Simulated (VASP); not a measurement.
# CuPd (Pm-3m) in VASP: single point with r2SCAN

Aim: the single point of CuPd with r2SCAN.

Program: VASP 6.6.1. These are calculated values, not measurements. Logs are shortened: lines on timing, memory, paths and dates and some standing lists are left out, and cuts for length are marked.

### Step 1. The cell of the first run

Symmetry: Pm-3m, No. 221, cubic system. Conventional cell: a = 2.921 Å, b = 2.921 Å, c = 2.921 Å, α = 90.00°, β = 90.00°, γ = 90.00°. Cu (site symmetry m-3m) has 8 Pd at 2.53 Å and 6 Cu at 2.92 Å within 3.3 Å. Pd (site symmetry m-3m) has 8 Cu at 2.53 Å and 6 Pd at 2.92 Å within 3.3 Å.

### Step 2. Single point, r2SCAN

File POSCAR:

```
CuPd
1.0
    2.9214269100      0.0000000000      0.0000000000
    0.0000000000      2.9214269100      0.0000000000
    0.0000000000      0.0000000000      2.9214269100
Cu Pd
1 1
Direct
    0.0000000000      0.0000000000      0.0000000000
    0.5000000000      0.5000000000      0.5000000000
```

File INCAR.step1:

```
  PREC = Accurate
  ENCUT = 900
  ISMEAR = -1
  SIGMA = 0.1
  LREAL = F
  LASPH = T
  NELM = 120
  NBANDS = 26
  GGA = PE
  ALGO = Normal
  EDIFF = 1E-5
  LWAVE = T
  LCHARG = F
  GGA_COMPAT = F
```

File INCAR.step2:

```
  PREC = Accurate
  ENCUT = 900
  EDIFF = 1E-6
  ISMEAR = -1
  SIGMA = 0.1
  LREAL = F
  LASPH = T
  NELM = 120
  ALGO = Normal
  ISIF = 2
  LWAVE = F
  LCHARG = F
  METAGGA = R2SCAN
  LMIXTAU = T
  NBANDS = 26
  ISTART = 1
  GGA_COMPAT = F
```

File KPOINTS:

```
Automatic mesh
0
Gamma
  11 11 11
```

Potentials or basis: VASP PAW PBE potentials, release 64 (Cu_sv_GW, Pd_sv_GW).

Run with:

```console
cat potpaw_PBE.64/Cu_sv_GW/POTCAR potpaw_PBE.64/Pd_sv_GW/POTCAR > POTCAR
cp INCAR.step1 INCAR
mpirun -np 1 vasp_std > vasp.out
cp INCAR.step2 INCAR
mpirun -np 1 vasp_std > vasp.out
```

OUTCAR:

```text
PREC = Accurate
   ENCUT = 900
   EDIFF = 1E-6
   ISMEAR = -1
   LREAL = F
   LASPH = T
   NELM = 120
   ISIF = 2
   METAGGA = R2SCAN
   ISTART = 1

 ion  position               nearest neighbor table
   1  0.000  0.000  0.000-   2 2.53   2 2.53   2 2.53   2 2.53   2 2.53   2 2.53   2 2.53   2 2.53

   2  0.500  0.500  0.500-   1 2.53   1 2.53   1 2.53   1 2.53   1 2.53   1 2.53   1 2.53   1 2.53

  LATTYP: Found a simple cubic cell.
 ALAT       =     2.9214269100

  Lattice vectors:

 A1 = (   2.9214269100,   0.0000000000,   0.0000000000)
 A2 = (   0.0000000000,   2.9214269100,   0.0000000000)
 A3 = (   0.0000000000,   0.0000000000,   2.9214269100)

Analysis of symmetry for initial positions (statically):
=====================================================================
 Subroutine PRICEL returns:
 Original cell was already a primitive cell.

 Routine SETGRP: Setting up the symmetry group for a
 simple cubic supercell.

 Subroutine GETGRP returns: Found 48 space group operations
 (whereof 48 operations were pure point group operations)
 out of a pool of 48 trial point group operations.

The static configuration has the point symmetry O_h .

Analysis of symmetry for dynamics (positions and initial velocities):
=====================================================================
 Subroutine PRICEL returns:
 Original cell was already a primitive cell.

 Routine SETGRP: Setting up the symmetry group for a
 simple cubic supercell.

 Subroutine GETGRP returns: Found 48 space group operations
 (whereof 48 operations were pure point group operations)
 out of a pool of 48 trial point group operations.

The dynamic configuration has the point symmetry O_h .

 Subroutine INISYM returns: Found 48 space group operations
 (whereof 48 operations are pure point group operations),
 and found     1 'primitive' translations

----------------------------------------------------------------------------------------

                                     Primitive cell

  volume of cell :      24.9336

  direct lattice vectors                    reciprocal lattice vectors
     2.921426910  0.000000000  0.000000000     0.342298483  0.000000000  0.000000000
     0.000000000  2.921426910  0.000000000     0.000000000  0.342298483  0.000000000
     0.000000000  0.000000000  2.921426910     0.000000000  0.000000000  0.342298483

  length of vectors
     2.921426910  2.921426910  2.921426910     0.342298483  0.342298483  0.342298483

  position of ions in fractional coordinates (direct lattice)
     0.000000000  0.000000000  0.000000000
[... 77 lines left out ...]
   NELM   =    120;   NELMIN=  2; NELMDL=  0     # of ELM steps
   EDIFF  = 0.1E-05   stopping-criterion for ELM
   LREAL  =      F    real-space projection
   EDIFFG = 0.1E-04   stopping-criterion for IOM
   NSW    =      0    number of steps for IOM
   IBRION =     -1    ionic relax: 0-MD 1-quasi-New 2-CG
   NFREE  =      0    steps in history (QN), initial steepest desc. (CG)
   ISIF   =      2    stress and relaxation
   ISYM   =      2    0-nonsym 1-usesym 2-fastsym
   POTIM  = 0.5000    time-step for ionic-motion
   TEBEG  =    0.0;   TEEND  =   0.0 temperature during run
   PSTRESS=    0.0 pullay stress
   NELECT =      37.0000    total number of electrons
   NUPDOWN=      -1.0000    fix difference up-down
   EMIN   =  10.00;   EMAX   =-10.00  energy-range for DOS
   EFERMI =   0.00;   METHOD = LEGACY
   ISMEAR =    -1;   SIGMA  =   0.10  broadening in eV -4-tet -1-fermi 0-gaus
   EFERMI_NEDOS =   21; number of points for ismear=-14 and -15
   IALGO  =     38    algorithm
   IMIX   =      4    mixing-type and parameters
     AMIX     =   0.40;   BMIX     =  1.00
     AMIX_MAG =   1.60;   BMIX_MAG =  1.00
  volume/ion in A,a.u.               =      12.47        84.13
  Fermi-wavevector in a.u.,A,eV,Ry     =   1.867298  3.528682 47.440837  3.486803
  Thomas-Fermi vector in A             =   2.913807
   LORBIT       =      0    0 simple, 1 ext, 2 COOP (PROOUT), +10 PAW based schemes
   METAGGA = R2SCAN    functional components
   LHFCALC =     F    Hartree Fock is set to
   AEXX    =    0.0000 exact exchange contribution
   IVDW    =     0    specifies the selected vdW correction
   LEPSILON=     F    determine dielectric tensor
   LRPA    =     F    only Hartree local field effects (RPA)
 non-spin polarized calculation
  energy-cutoff  :      900.00
  volume of cell :       24.93
 maximum number of plane-waves:      1551
 NGX is ok and might be reduce to    30
   NGX = 15   NGY = 15   NGZ = 15

 number of electron      37.0000005 magnetization

 Free energy of the ion-electron system (eV)
  ---------------------------------------------------
  ext. energy  EPLUGINS =         0.00000000
  ---------------------------------------------------
  free energy    TOTEN  =       -32.60551422 eV

  energy without entropy =      -32.56459973  energy(sigma->0) =      -32.58505697

 E-fermi :   8.4318     XC(G=0): -14.8897

 val. band max:        8.3950901869   @ k =   0.4545   0.4545   0.0000
 cond. band min:       8.4837188515   @ k =   0.3636   0.3636   0.0909
 fundamental gap:      0.0886286646
 Fermi energy:         8.4317728148

 k-point     1 :       0.0000    0.0000    0.0000
  band No.  band energies     occupation
      1    -107.2904      2.00000
      2     -77.9453      2.00000
      3     -63.1325      2.00000
      4     -63.1325      2.00000
      5     -63.1325      2.00000
      6     -42.8074      2.00000
[... 685 lines left out ...]
     25      28.5669      0.00000
     26      29.3387      0.00000

 [... further k-points ...]

------------------------ aborting loop because EDIFF is reached ----------------------------------------

  FORCE on cell =-STRESS in cart. coord.  units (eV):
  Direction    XX          YY          ZZ          XY          YZ          ZX
  --------------------------------------------------------------------------------------
  -------------------------------------------------------------------------------------
  Total        1.8085998      1.8085998      1.8085998      0.0000000      0.0000000     -0.0000000
  in kB      116.2165511    116.2165511    116.2165511      0.0000000      0.0000000     -0.0000000
  external PRESSURE =     116.2165511 kB  Pullay stress =       0.0000000 kB

 VOLUME and BASIS-vectors are now :
 -----------------------------------------------------------------------------
  energy-cutoff  :      900.00
  volume of cell :       24.93
      direct lattice vectors                 reciprocal lattice vectors
     2.921426910  0.000000000  0.000000000     0.342298483  0.000000000  0.000000000
     0.000000000  2.921426910  0.000000000     0.000000000  0.342298483  0.000000000
     0.000000000  0.000000000  2.921426910     0.000000000  0.000000000  0.342298483

 POSITION                                       TOTAL-FORCE (eV/Angst)
 -----------------------------------------------------------------------------------
      0.00000      0.00000      0.00000         0.000000      0.000000      0.000000
      1.46071      1.46071      1.46071         0.000000      0.000000      0.000000
 -----------------------------------------------------------------------------------
    total drift:                                0.000000      0.000000     -0.000000

  FREE ENERGIE OF THE ION-ELECTRON SYSTEM (eV)
  ---------------------------------------------------
  free  energy   TOTEN  =       -32.6055142228 eV

  energy  without entropy=      -32.5645997250  energy(sigma->0) =      -32.58505697
```

OUTCAR.step1:

```text
PREC = Accurate
   ENCUT = 900
   ISMEAR = -1
   LREAL = F
   LASPH = T
   NELM = 120
[... 916 lines left out ...]
 -----------------------------------------------------------------------------------
      0.00000      0.00000      0.00000         0.000000      0.000000      0.000000
      1.46071      1.46071      1.46071         0.000000      0.000000      0.000000
 -----------------------------------------------------------------------------------
    total drift:                                0.000000      0.000000     -0.000000

  FREE ENERGIE OF THE ION-ELECTRON SYSTEM (eV)
  ---------------------------------------------------
  free  energy   TOTEN  =        -7.6867730485 eV

  energy  without entropy=       -7.6403854481  energy(sigma->0) =       -7.66357925
```

OSZICAR.step1:

```text
N       E                     dE             d eps       ncg     rms          rms(c)
DAV:   1     0.877706182448E+03    0.87771E+03   -0.29753E+04  3992   0.553E+03
DAV:   2     0.780882027721E+02   -0.79962E+03   -0.76998E+03  4254   0.129E+03
DAV:   3    -0.431144236940E+01   -0.82400E+02   -0.79959E+02  4576   0.500E+02
DAV:   4    -0.920193125898E+01   -0.48905E+01   -0.48520E+01  5220   0.128E+02
DAV:   5    -0.941462981844E+01   -0.21270E+00   -0.21263E+00  4928   0.188E+01    0.425E+01
DAV:   6    -0.785492870842E+01    0.15597E+01   -0.83926E+00  4976   0.757E+01    0.136E+01
DAV:   7    -0.774456355839E+01    0.11037E+00   -0.12041E+00  5094   0.411E+01    0.114E+01
DAV:   8    -0.780283233375E+01   -0.58269E-01   -0.88283E-01  4020   0.768E+01    0.622E+00
DAV:   9    -0.768681240362E+01    0.11602E+00   -0.48763E-01  3902   0.507E+01    0.112E+00
DAV:  10    -0.768669088497E+01    0.12152E-03   -0.25218E-02  5728   0.550E+00    0.336E-01
DAV:  11    -0.768676509353E+01   -0.74209E-04   -0.71659E-04  4808   0.374E-01    0.226E-01
DAV:  12    -0.768677304849E+01   -0.79550E-05   -0.96998E-05  4792   0.251E-01
   1 F= -.76867730E+01 E0= -.76635792E+01  d E =-.463876E-01
```

It took 3.6 min on 1 thread of Intel Xeon Platinum 8488C (Sapphire Rapids), shared host; peak memory 0.26 GiB.

Results:

- Free energy: -32.6055 eV
- Pressure: 11.6 GPa
- Band gap on the k mesh: zero (an odd number of electrons rules out a gap without spin polarisation)

Caveat: the cell stands under pressure; the PAW data sets were made with another functional, which shifts forces and pressure a little.

The gap in the log of VASP goes by the Fermi energy; the results here count the filled bands.